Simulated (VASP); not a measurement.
# LaNiC2 (Amm2) in VASP: a series of runs, part 2 of 2

VASP 6.6.1.

## Step 3: Single point, PBEsol

This run uses another cell than the first one, of 13.88 Å³/atom, 1.029 times its volume.

Contents of INCAR:

```
SYSTEM = LaNiC2
  PREC = Accurate
  ENCUT = 520
  EDIFF = 1E-7
  ISMEAR = 0
  SIGMA = 0.1
  LREAL = .False.
  LASPH = .True.
  NELM = 80
  ALGO = Normal
  ISIF = 2
  LWAVE = .False.
  LCHARG = .True.
  GGA = PS
  LELF = .True.
  LVHAR = .True.
  NBANDS = 22
```

Contents of KPOINTS:

```
regular mesh
0
Gamma
  10 10 10
  0 0 0
```

Contents of POSCAR:

```
LaNiC2
1.0
    3.9968026200      0.0000000000      0.0000000000
    0.0000000000      2.2694031300      3.0597332000
    0.0000000000     -2.2694031300      3.0597332000
La Ni C
1 1 2
Direct
    0.0000000000      0.0004348263      0.0004348263
    0.5000000000      0.6119667231      0.6119667231
    0.5000000000      0.4515314132      0.1510660374
    0.5000000000      0.1510660374      0.4515314132
```

Potentials or basis: VASP PAW PBE potentials, release 64 (La, Ni, C).

Command:

```bash
cat potpaw_PBE.64/La/POTCAR potpaw_PBE.64/Ni/POTCAR potpaw_PBE.64/C/POTCAR > POTCAR
mpirun -np 1 vasp_std > vasp.out
```

OUTCAR:

```text
SYSTEM = LaNiC2
   PREC = Accurate
   ENCUT = 520
   EDIFF = 1E-7
   ISMEAR = 0
   LREAL = .False.
   LASPH = .True.
   NELM = 80
   ISIF = 2
   GGA = PS

 ion  position               nearest neighbor table
   1  0.000  0.000  0.000-   3 2.80   4 2.80   3 2.80   4 2.80   4 2.83   3 2.83   4 2.83   3 2.83
                             2 3.10   2 3.10   2 3.10   2 3.10   2 3.11   2 3.11
   2  0.500  0.612  0.612-   4 1.97   3 1.97   3 2.02   4 2.02   1 3.10   1 3.10   1 3.10   1 3.10
                             1 3.11   1 3.11
   3  0.500  0.452  0.151-   4 1.36   2 1.97   2 2.02   1 2.80   1 2.80   1 2.83   1 2.83
   4  0.500  0.151  0.452-   3 1.36   2 1.97   2 2.02   1 2.80   1 2.80   1 2.83   1 2.83

  LATTYP: Found a base centered orthorhombic cell.
 ALAT       =     4.5388062600
 B/A-ratio  =     1.3482545959
 C/A-ratio  =     0.8805845394

  Lattice vectors:

 A1 = (   0.0000000000,   2.2694031300,  -3.0597332000)
 A2 = (   0.0000000000,   2.2694031300,   3.0597332000)
 A3 = (   3.9968026200,   0.0000000000,   0.0000000000)

Analysis of symmetry for initial positions (statically):
=====================================================================
 Subroutine PRICEL returns:
 Original cell was already a primitive cell.

 Routine SETGRP: Setting up the symmetry group for a
 base centered orthorhombic supercell.

 Subroutine GETGRP returns: Found  4 space group operations
 (whereof  4 operations were pure point group operations)
 out of a pool of  8 trial point group operations.

The static configuration has the point symmetry C_2v.

Analysis of symmetry for dynamics (positions and initial velocities):
=====================================================================
 Subroutine PRICEL returns:
 Original cell was already a primitive cell.

 Routine SETGRP: Setting up the symmetry group for a
 base centered orthorhombic supercell.

 Subroutine GETGRP returns: Found  4 space group operations
 (whereof  4 operations were pure point group operations)
 out of a pool of  8 trial point group operations.

The dynamic configuration has the point symmetry C_2v.

 Subroutine INISYM returns: Found  4 space group operations
 (whereof  4 operations are pure point group operations),
 and found     1 'primitive' translations

----------------------------------------------------------------------------------------

                                     Primitive cell

  volume of cell :      55.5057

  direct lattice vectors                    reciprocal lattice vectors
     3.996802620  0.000000000  0.000000000     0.250199996  0.000000000  0.000000000
     0.000000000  2.269403130  3.059733200     0.000000000  0.220322248  0.163412941
     0.000000000 -2.269403130  3.059733200     0.000000000 -0.220322248  0.163412941

  length of vectors
     3.996802620  3.809482619  3.809482619     0.250199996  0.274309464  0.274309464

  position of ions in fractional coordinates (direct lattice)
     0.000000000  0.000434826  0.000434826
     0.500000000  0.611966723  0.611966723
     0.500000000  0.451531413  0.151066037
     0.500000000  0.151066037  0.451531413

  ion indices of the primitive-cell ions
   primitive index   ion index
                 1           1
                 2           2
                 3           3
                 4           4

----------------------------------------------------------------------------------------

 KPOINTS: regular mesh

Automatic generation of k-mesh.
 Grid dimensions read from file:
 generate k-points for:   10   10   10

 Generating k-lattice:

  Cartesian coordinates                     Fractional coordinates (reciprocal lattice)
     0.025020000  0.000000000  0.000000000     0.100000000  0.000000000  0.000000000
     0.000000000  0.022032225  0.016341294     0.000000000  0.100000000  0.000000000
     0.000000000 -0.022032225  0.016341294     0.000000000  0.000000000  0.100000000

  Length of vectors
     0.025020000  0.027430946  0.027430946

  Shift w.r.t. Gamma in fractional coordinates (k-lattice)
     0.000000000  0.000000000  0.000000000

 Subroutine IBZKPT returns following result:
 ===========================================

 Found    186 irreducible k-points:

 Following reciprocal coordinates:
            Coordinates               Weight
  0.000000  0.000000  0.000000      1.000000
  0.100000  0.000000  0.000000      2.000000
  0.200000  0.000000  0.000000      2.000000
  0.300000  0.000000  0.000000      2.000000
  0.400000  0.000000  0.000000      2.000000
  0.500000  0.000000  0.000000      1.000000
[... 16 lines left out ...]
  0.400000  0.300000 -0.000000      8.000000
  0.500000  0.300000 -0.000000      4.000000
 [... further k-points ...]
   k-points           NKPTS =    186   k-points in BZ     NKDIM =    186   number of bands    NBANDS=     22
   number of dos      NEDOS =    301   number of ions     NIONS =      4
   total plane-waves  NPLWV =  23520
   dimension x,y,z NGX =    30 NGY =   28 NGZ =   28
   dimension x,y,z NGXF=    60 NGYF=   56 NGZF=   56
   ions per type =               1   1   2
   NGX,Y,Z   is equivalent  to a cutoff of  12.48, 12.22, 12.22 a.u.
   NGXF,Y,Z  is equivalent  to a cutoff of  24.96, 24.44, 24.44 a.u.
 SYSTEM =  LaNiC2
   PREC   = accura    normal or accurate (medium, high low for compatibility)
   ISTART =      0    job   : 0-new  1-cont  2-samecut
   ICHARG =      2    charge: 1-file 2-atom 10-const
   ISPIN  =      1    spin polarized calculation?
   LNONCOLLINEAR =      F non collinear calculations
   LSORBIT =      F    spin-orbit coupling
   LASPH  =      T    aspherical Exc in radial PAW
   ENCUT  =  520.0 eV  38.22 Ry    6.18 a.u.   7.43  7.08  7.08*2*pi/ulx,y,z
   NELM   =     80;   NELMIN=  2; NELMDL= -5     # of ELM steps
   EDIFF  = 0.1E-06   stopping-criterion for ELM
   LREAL  =      F    real-space projection
   EDIFFG = 0.1E-05   stopping-criterion for IOM
   NSW    =      0    number of steps for IOM
   IBRION =     -1    ionic relax: 0-MD 1-quasi-New 2-CG
   NFREE  =      0    steps in history (QN), initial steepest desc. (CG)
   ISIF   =      2    stress and relaxation
   ISYM   =      2    0-nonsym 1-usesym 2-fastsym
   POTIM  = 0.5000    time-step for ionic-motion
   TEBEG  =    0.0;   TEEND  =   0.0 temperature during run
   PSTRESS=    0.0 pullay stress
   NELECT =      29.0000    total number of electrons
   NUPDOWN=      -1.0000    fix difference up-down
   EMIN   =  10.00;   EMAX   =-10.00  energy-range for DOS
   EFERMI =   0.00;   METHOD = LEGACY
   ISMEAR =     0;   SIGMA  =   0.10  broadening in eV -4-tet -1-fermi 0-gaus
   EFERMI_NEDOS =   21; number of points for ismear=-14 and -15
   IALGO  =     38    algorithm
   IMIX   =      4    mixing-type and parameters
     AMIX     =   0.40;   BMIX     =  1.00
     AMIX_MAG =   1.60;   BMIX_MAG =  1.00
  volume/ion in A,a.u.               =      13.88        93.64
  Fermi-wavevector in a.u.,A,eV,Ry     =   1.318545  2.491688 23.654547  1.738560
  Thomas-Fermi vector in A             =   2.448507
   LORBIT       =      0    0 simple, 1 ext, 2 COOP (PROOUT), +10 PAW based schemes
   GGA     = PS    functional components
   LHFCALC =     F    Hartree Fock is set to
   AEXX    =    0.0000 exact exchange contribution
   IVDW    =     0    specifies the selected vdW correction
   LEPSILON=     F    determine dielectric tensor
   LRPA    =     F    only Hartree local field effects (RPA)
 non-spin polarized calculation
 Gauss-broadening in eV      SIGMA  =   0.10
  energy-cutoff  :      520.00
  volume of cell :       55.51
 maximum number of plane-waves:      1520
 NGX is ok and might be reduce to    30
   NGX = 15   NGY = 15   NGZ = 15

 number of electron      28.9999996 magnetization

 Free energy of the ion-electron system (eV)
  ---------------------------------------------------
  ext. energy  EPLUGINS =         0.00000000
  ---------------------------------------------------
  free energy    TOTEN  =       -31.92779623 eV

  energy without entropy =      -31.91645886  energy(sigma->0) =      -31.92212755

 E-fermi :   9.0603     XC(G=0): -11.5011

 val. band max:        9.0598661584   @ k =   0.1000   0.4000   0.0000
 cond. band min:       9.0637051234   @ k =   0.2000  -0.3000   0.3000
 fundamental gap:      0.0038389650
 Fermi energy:         9.0602641913

 k-point     1 :       0.0000    0.0000    0.0000
  band No.  band energies     occupation
      1     -23.3539      2.00000
      2      -7.1253      2.00000
      3      -6.9862      2.00000
      4      -6.8923      2.00000
      5      -6.0561      2.00000
      6       1.2446      2.00000
[... 574 lines left out ...]
      6       1.1013      2.00000
[... 14 lines left out ...]
     21      11.7421      0.00000
     22      11.8176      0.00000

 [... further k-points ...]
[... 5 lines left out ...]
  --------------------------------------------------------------------------------------
  -------------------------------------------------------------------------------------
  Total       -1.3170806     -1.0257081     -1.5219867      0.0000000      0.0000000      0.0000000
  in kB      -38.0176288    -29.6071402    -43.9322584      0.0000000      0.0000000      0.0000000
  external PRESSURE =     -37.1856758 kB  Pullay stress =       0.0000000 kB

 VOLUME and BASIS-vectors are now :
 -----------------------------------------------------------------------------
  energy-cutoff  :      520.00
  volume of cell :       55.51
      direct lattice vectors                 reciprocal lattice vectors
     3.996802620  0.000000000  0.000000000     0.250199996  0.000000000  0.000000000
     0.000000000  2.269403130  3.059733200     0.000000000  0.220322248  0.163412941
     0.000000000 -2.269403130  3.059733200     0.000000000 -0.220322248  0.163412941

 POSITION                                       TOTAL-FORCE (eV/Angst)
 -----------------------------------------------------------------------------------
      0.00000      0.00000      0.00266         0.000000     -0.000000     -0.008282
      1.99840      0.00000      3.74491         0.000000     -0.000000      0.032118
      1.99840      0.68188      1.84379         0.000000      0.059050     -0.011918
      1.99840     -0.68188      1.84379         0.000000     -0.059050     -0.011918
 -----------------------------------------------------------------------------------
    total drift:                                0.000000     -0.000001     -0.000018

  FREE ENERGIE OF THE ION-ELECTRON SYSTEM (eV)
  ---------------------------------------------------
  free  energy   TOTEN  =       -31.9277962330 eV

  energy  without entropy=      -31.9164588572  energy(sigma->0) =      -31.92212755
```

Run time: 5.7 min. Hardware: 1 thread of AMD EPYC 7R43 (Zen 3), shared host; peak memory 0.36 GiB.

What came out:

| Item | Value |
| --- | --- |
| Free energy | -31.9278 eV |
| Pressure | -3.7 GPa |
| Largest force | 0.060 eV/Å |

Forces on the atoms (eV/Å):
```
La   0.000  0.000 -0.008
Ni   0.000  0.000  0.032
C    0.000  0.059 -0.012
C    0.000 -0.059 -0.012
```

Stress tensor (GPa, compression positive):
```
-3.80  0.00  0.00
 0.00 -2.96  0.00
 0.00  0.00 -4.39
```

Levels at points of the mesh, in eV from the Fermi level:
```csv
k point,band 11,band 12,band 13,band 14,band 15,band 16,band 17,band 18
"(0.00, 0.00, 0.00)",-2.59,-2.25,-1.69,-0.99,0.29,0.49,0.95,2.13
"(0.50, 0.00, 0.00)",-2.46,-2.20,-1.94,-0.75,-0.51,0.01,0.95,2.22
"(0.00, 0.50, 0.00)",-2.54,-2.51,-2.00,-1.32,0.11,0.72,2.19,2.29
"(0.50, 0.50, 0.00)",-2.44,-2.06,-1.74,-1.34,-0.60,1.70,1.92,2.41
"(0.00, 0.50, 0.50)",-3.25,-3.00,-2.08,-1.20,1.24,1.30,1.85,2.25
"(0.50, 0.50, 0.50)",-2.61,-2.08,-1.97,-1.58,-0.20,1.80,2.32,2.41
```

Caveat: the PAW data sets were made with another functional, which shifts forces and pressure a little; spin-orbit coupling is left out, which moves the levels of the heavy elements. Spin polarisation is off, so any magnetic state and its effect on volume and gap are missing.
